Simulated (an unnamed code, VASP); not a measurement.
# HfS2 in two plane-wave programs, part 2 of 2

Aim: how closely do two programs agree when they are given the same cell, functional and k mesh?  Other levels of theory on this material are compared in a session of their own.

VASP 6.6.1 and the unnamed code.

So far: The structure; the unnamed code: single point, PBEsol; VASP: single point, PBEsol.

## (3) VASP: single point, PBEsol (continued)

Level of this step: PBEsol; plane waves and PAW (S, Hf) (VASP).

Numbers of over 12 decimals in the logs are rounded to 6 here.

OUTCAR, selected parts (step 3):

```text
ion  position               nearest neighbor table
   1  0.333  0.667  0.686-   5 2.54   5 2.54   5 2.54
   2  0.667  0.333  0.567-   5 2.54   5 2.54   5 2.54
   3  0.333  0.667  0.433-   6 2.54   6 2.54   6 2.54
   4  0.667  0.333  0.314-   6 2.54   6 2.54   6 2.54
   5  0.000  0.000  0.627-   1 2.54   1 2.54   1 2.54   2 2.54   2 2.54   2 2.54
   6  0.000  0.000  0.373-   4 2.54   4 2.54   4 2.54   3 2.54   3 2.54   3 2.54

  LATTYP: Found a hexagonal cell.
 ALAT       =     3.6396641800
 C/A-ratio  =     6.5704876883

 Subroutine GETGRP returns: Found 12 space group operations
 (whereof 12 operations were pure point group operations)

The static configuration has the point symmetry D_3d.

 Found     12 irreducible k-points:

   k-points           NKPTS =     12   k-points in BZ     NKDIM =     12   number of bands    NBANDS=     22

   dimension x,y,z NGX =    18 NGY =   18 NGZ =  112
   dimension x,y,z NGXF=    36 NGYF=   36 NGZF=  224

   ENCUT  =  350.0 eV  25.72 Ry    5.07 a.u.   5.55  5.55 36.48*2*pi/ulx,y,z

   NELECT =      32.0000    total number of electrons

 k-points in reciprocal lattice and weights: Automatic mesh
   0.00000000  0.00000000  0.00000000       0.012
   0.11111111  0.00000000  0.00000000       0.074
   0.22222222  0.00000000  0.00000000       0.074
   0.33333333  0.00000000  0.00000000       0.074
   0.44444444  0.00000000  0.00000000       0.074
   0.11111111  0.11111111  0.00000000       0.074
   0.22222222  0.11111111  0.00000000       0.148
   0.33333333  0.11111111  0.00000000       0.148
   0.44444444  0.11111111  0.00000000       0.074
   0.22222222  0.22222222  0.00000000       0.074
   0.33333333  0.22222222  0.00000000       0.148
   0.33333333  0.33333333  0.00000000       0.025

 dipolmoment           0.000000      0.000000      0.000000 electrons x Angstroem

 average (electrostatic) potential at core
       1 -92.0508       2 -92.0760       3 -92.0760       4 -92.0508       5 -42.6838
       6 -42.6838

 E-fermi :  -1.4914

 k-point     1 :       0.0000    0.0000    0.0000
  band No.  band energies     occupation
    ...
     12      -2.1428      2.00000
     13      -1.7475      2.00000
     14      -1.7475      2.00000
     15      -1.7024      2.00000
     16      -1.7024      2.00000
     17       0.2519      0.00000
     18       0.2519      0.00000
     19       0.2669      0.00000
     20       0.2669      0.00000
     21       1.0044      0.00000
    ...

 k-point     2 :       0.1111    0.0000    0.0000
  band No.  band energies     occupation
    ...
     12      -2.5941      2.00000
     13      -2.4799      2.00000
     14      -2.0873      2.00000
     15      -2.0297      2.00000
     16      -1.9671      2.00000
     17       0.2600      0.00000
     18       0.2814      0.00000
     19       0.6766      0.00000
     20       0.6892      0.00000
     21       1.2605      0.00000
    ...

 k-point     3 :       0.2222    0.0000    0.0000
  band No.  band energies     occupation
    ...
     12      -3.8075      2.00000
     13      -2.5849      2.00000
     14      -2.5174      2.00000
     15      -2.2890      2.00000
     16      -1.9866      2.00000
     17      -0.0341      0.00000
     18       0.0050      0.00000
     19       1.3845      0.00000
     20       1.4023      0.00000
     21       1.7306      0.00000
    ...

  Total       -2.4666938     -2.4666938     -0.7192023      0.0000000      0.0000000      0.0000000
  in kB      -14.4050128    -14.4050128     -4.2000020      0.0000000      0.0000000      0.0000000
  external PRESSURE =     -11.0033425 kB  Pullay stress =       0.0000000 kB

  energy-cutoff  :      350.00
  volume of cell :      274.35
      direct lattice vectors                 reciprocal lattice vectors
     3.639664180  0.000000000  0.000000000     0.274750623  0.158627346  0.000000000
    -1.819832090  3.152041641  0.000000000     0.000000000  0.317254692  0.000000000
     0.000000000  0.000000000 23.914368684     0.000000000  0.000000000  0.041815864

 POSITION                                       TOTAL-FORCE (eV/Angst)
 -----------------------------------------------------------------------------------
     -0.00000      2.10136     16.41437        -0.000000     -0.000000     -0.111332
      1.81983      1.05068     13.55556         0.000000     -0.000000      0.084916
     -0.00000      2.10136     10.35881        -0.000000      0.000000     -0.084916
      1.81983      1.05068      7.50000         0.000000     -0.000000      0.111332
      0.00000      0.00000     14.98497         0.000000     -0.000000      0.006591
      0.00000      0.00000      8.92940         0.000000     -0.000000     -0.006591
 -----------------------------------------------------------------------------------
    total drift:                               -0.000000     -0.000000     -0.000000

  FREE ENERGIE OF THE ION-ELECTRON SYSTEM (eV)
  ---------------------------------------------------
  free  energy   TOTEN  =       -48.1218016720 eV

  energy  without entropy=      -48.1218016720  energy(sigma->0) =      -48.12180167

 vacuum level on the upper side and lower side of the slab         4.681         4.681

 total charge
# of ion       s       p       d       tot
------------------------------------------
    1        1.335   2.406   0.000   3.741
    2        1.336   2.403   0.000   3.739
    3        1.336   2.403   0.000   3.739
    4        1.335   2.406   0.000   3.741
    5        0.478   0.648   1.956   3.083
    6        0.478   0.648   1.956   3.083
--------------------------------------------------
tot          6.299  10.914   3.912  21.125

[... 3 further parts left out ...]
```

## (4) Comparison

Known differences besides the potentials themselves: the data sets hold 76 valence electrons in the unnamed code (default PAW (the set named soft_2) files) and 32 in VASP; the cutoff is 420 eV in the unnamed code and 350 eV in VASP (PREC = Normal); the unnamed code makes its cores anew for this functional, VASP keeps those of its PBE data sets; VASP leaves aspherical gradient terms in its spheres out (LASPH is not set), the unnamed code keeps them. Total energies have different zeros and are not compared.

Compared:

```
              quantity  unnamed  VASP  difference
gap on the k mesh (eV)   1.205  1.202      +0.003
```

Forces (eV/Å; atoms numbered as in POSCAR):

```
atom       unnamed x, y, z          VASP x, y, z
  S1  0.000, 0.000, -0.039  0.000, 0.000, -0.111
  S2   0.000, 0.000, 0.014   0.000, 0.000, 0.085
  S3  0.000, 0.000, -0.014  0.000, 0.000, -0.085
  S4   0.000, 0.000, 0.039   0.000, 0.000, 0.111
 Hf5   0.000, 0.000, 0.005   0.000, 0.000, 0.007
 Hf6  0.000, 0.000, -0.005  0.000, 0.000, -0.007
```

The forces differ by 34 meV/Å r.m.s., where the r.m.s. force is 0.014 eV/Å in the unnamed code and 0.047 eV/Å in VASP: the cell lies near the minimum of the unnamed code, so a percentage would say little (all taken over all components). A gap on the mesh is an upper bound, since the band edges may lie between its points; neither run holds spin-orbit coupling, which can move the band edges of a compound of Hf.

## (5) What the set-up changes

Further runs change the set-up of one program: the unnamed code's method, potentials or start, or VASP's data sets, cutoff or form of LDA. The table gives the unnamed code less VASP for each quantity, since a change that brings one quantity closer may part another.

```
                                       run  r.m.s. force difference (meV/Å)  gap on the k mesh (eV)
                                  as above                               34                  0.0030
                      cores kept as stored                               36                  6.6e-4
  unnamed's larger PAW set (cutoff 620 eV)                               37                  0.0014
norm-conserving potentials (cutoff 789 eV)                               20                   0.032
```

Wall times of the further runs, in the table's order: the unnamed code 4 s, the unnamed code 10 s and the unnamed code 7.8 s, on 4 threads of Arm Neoverse V2, shared host.

## (6) Results

```
r.m.s. force difference (single point, PBEsol) : 34 meV/Å
```

The r.m.s. force difference is 34 meV/Å (single point, PBEsol), beyond the 12 meV/Å picked in this series as the mark of a large difference. Single point, PBEsol, cores kept as stored: the difference in gap on the k mesh goes from 0.0030 to 6.6e-4 eV. Single point, PBEsol, the unnamed code's larger PAW set (cutoff 620 eV): the difference in gap on the k mesh goes from 0.0030 to 0.0014 eV. Single point, PBEsol, norm-conserving potentials (cutoff 789 eV): r.m.s. force difference goes from 34 to 20 meV/Å; the difference in gap on the k mesh goes from 0.0030 to 0.032 eV. 10 further runs of this series are not shown here. Such differences can come from data sets, numerical settings and the points named under the comparisons, not from the functional's error against experiment.

[Lines on the potential files, build, host, timing and source positions are cut from VASP's logs without a mark.]

[Logs are printed without paths, hosts, clocks, repeated set-up lines and the standing remarks that a program may print on its own settings, such as how far it seeks lower states.]

[Hosts, paths, dates, database ids (printed as entryN), source tags and the programs' standing remarks are cut or masked in the printed files.]
